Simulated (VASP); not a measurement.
# Cs2Cd2Cl5 (a cell with a defect) in VASP: further runs, part 2 of 2

VASP 6.6.1.

## 4. Single point, PBE

The input, INCAR:

```
ALGO     = Fast           # electronic algorithm
EDIFF    = 1E-6           # SCF threshold, eV
ENCUT    = 520            # plane-wave cutoff, eV
GGA      = PE             # functional
ISIF     = 2              # what is computed and relaxed
ISMEAR   = -1             # smearing method
LASPH    = T              # aspherical terms in the spheres
LCHARG   = F              # write CHGCAR
LREAL    = F              # projectors in reciprocal space
LWAVE    = F              # write WAVECAR
NBANDS   = 48             # bands
NELM     = 100            # most SCF steps
PREC     = Accurate       # precision mode
SIGMA    = 0.05           # smearing width, eV
```

The input, KPOINTS:

```
k-points
0
Gamma
  3 3 2
```

The input, POSCAR:

```
Cs2Cd2Cl5
1.0
    5.1803860000      0.0000000000      0.0000000000
    0.0000000000      5.1803860000      0.0000000000
    0.0000000000      0.0000000000     10.3607720000
Cs Cd Cl
2 2 5
Direct
   -0.0009528248     -0.0002272031      0.0008055384
   -0.0017929166     -0.0004561436      0.5007564108
    0.4985252064      0.4998834064      0.2448413111
    0.4986502936      0.4996166309      0.7566811624
    0.4989211229     -0.0001053976      0.2193760272
    0.9985974018      0.4997614077      0.2200927691
   -0.0013000962      0.4997791670      0.7817488890
    0.4989828943     -0.0003914766      0.7820288874
    0.4984454826      0.4996430768      0.5008011951
```

Potentials or basis: VASP PAW PBE potentials, release 64 (Cs_sv, Cd, Cl).

The run is started by

```bash
$ cat potpaw_PBE.64/Cs_sv/POTCAR potpaw_PBE.64/Cd/POTCAR potpaw_PBE.64/Cl/POTCAR > POTCAR
$ mpirun -np 1 vasp_std > vasp.out
```

OUTCAR:

```text
EDIFF = 1E-6
   ENCUT = 520
   GGA = PE
   ISIF = 2
   ISMEAR = -1
   LASPH = T
   LREAL = F
   NELM = 100
   PREC = Accurate

 ion  position               nearest neighbor table
   1  0.999  1.000  0.001-
   2  0.998  1.000  0.501-
   3  0.499  0.500  0.245-   6 2.60   6 2.60   5 2.60   5 2.60   9 2.65
   4  0.499  0.500  0.757-   7 2.60   8 2.60   7 2.60   8 2.60   9 2.65
   5  0.499  1.000  0.219-   3 2.60   3 2.60
   6  0.999  0.500  0.220-   3 2.60   3 2.60
   7  0.999  0.500  0.782-   4 2.60   4 2.60
   8  0.499  1.000  0.782-   4 2.60   4 2.60
   9  0.498  0.500  0.501-   4 2.65   3 2.65

  LATTYP: Found a simple tetragonal cell.
 ALAT       =     5.1803860000
 C/A-ratio  =     2.0000000000

  Lattice vectors:

 A1 = (   5.1803860000,   0.0000000000,   0.0000000000)
 A2 = (   0.0000000000,   5.1803860000,   0.0000000000)
 A3 = (   0.0000000000,   0.0000000000,  10.3607720000)

Analysis of symmetry for initial positions (statically):
[... 178 lines left out ...]
 fundamental gap:      0.2962805606
 Fermi energy:         3.1974920183

 k-point     1 :       0.0000    0.0000    0.0000
  band No.  band energies     occupation
      1     -19.7357      2.00000
      2     -19.2932      2.00000
      3     -13.8427      2.00000
      4     -13.8363      2.00000
      5     -13.4546      2.00000
      6     -13.4358      2.00000
[... 499 lines left out ...]
     47       7.4880      0.00000
     48       7.5541      0.00000

------------------------ aborting loop because EDIFF is reached ----------------------------------------

  FORCE on cell =-STRESS in cart. coord.  units (eV):
  Direction    XX          YY          ZZ          XY          YZ          ZX
  --------------------------------------------------------------------------------------
  -------------------------------------------------------------------------------------
  Total        7.2724167      7.2211330      2.8762779     -0.0000089      0.0019391      0.0002909
  in kB       41.9056883     41.6101773     16.5739137     -0.0000513      0.0111734      0.0016762
  external PRESSURE =      33.3632597 kB  Pullay stress =       0.0000000 kB

 VOLUME and BASIS-vectors are now :
 -----------------------------------------------------------------------------
  energy-cutoff  :      520.00
  volume of cell :      278.05
      direct lattice vectors                 reciprocal lattice vectors
     5.180386000  0.000000000  0.000000000     0.193035809  0.000000000  0.000000000
     0.000000000  5.180386000  0.000000000     0.000000000  0.193035809  0.000000000
     0.000000000  0.000000000 10.360772000     0.000000000  0.000000000  0.096517904

 POSITION                                       TOTAL-FORCE (eV/Angst)
 -----------------------------------------------------------------------------------
      5.17545      5.17921      0.00835        -0.001197     -0.000042     -0.000011
      5.17110      5.17802      5.18822         0.001314      0.000609      0.000142
      2.58255      2.58959      2.53675         0.001087      0.000356     -0.001730
      2.58320      2.58821      7.83980         0.000473     -0.000525      0.002449
      2.58460      5.17984      2.27291        -0.000480     -0.001582     -0.000818
      5.17312      2.58896      2.28033        -0.000216      0.000580     -0.003897
      5.17365      2.58905      8.09952        -0.000060     -0.000712      0.002984
      2.58492      5.17836      8.10242        -0.000659      0.001346      0.001818
      2.58214      2.58834      5.18869        -0.000262     -0.000030     -0.000939
 -----------------------------------------------------------------------------------
    total drift:                                0.000258      0.000096     -0.000261

  FREE ENERGIE OF THE ION-ELECTRON SYSTEM (eV)
  ---------------------------------------------------
  free  energy   TOTEN  =       -24.2905166925 eV

  energy  without entropy=      -24.2717628859  energy(sigma->0) =      -24.28113979
```

It took 2 min on 1 thread of Intel Xeon Platinum 8488C (Sapphire Rapids), shared host; peak memory 0.41 GiB.

What came out:

```yaml
Free_energy: -24.2905 eV
Pressure: 3.3 GPa
Largest_force: 0.004 eV/Å
Band_gap_on_the_k_mesh: none (metal or under the smearing width)
```

Forces in eV/Å, atoms in the order of the input:
```
Cs  -0.001  0.000  0.000
Cs   0.001  0.001  0.000
Cd   0.001  0.000 -0.002
Cd   0.000 -0.001  0.002
Cl   0.000 -0.002 -0.001
Cl   0.000  0.001 -0.004
Cl   0.000 -0.001  0.003
Cl  -0.001  0.001  0.002
Cl   0.000  0.000 -0.001
```

Levels at points of the mesh, in eV from the Fermi level:
```
           k point  band 36  band 37  band 38  band 39  band 40  band 41
(0.00, 0.00, 0.00)    -4.36    -4.21    -4.21    -2.04    -0.81     2.14
(0.00, 0.00, 0.50)    -4.31    -4.26    -4.26    -1.68    -1.28     2.48
```

Caveat: the k mesh is coarse (spacing up to 0.40 Å⁻¹), so the values aren't converged; an odd number of electrons without spin polarisation forces a metal; a magnetic or distorted state may lie lower. Spin-orbit coupling is left out, which matters for the levels of Cs.
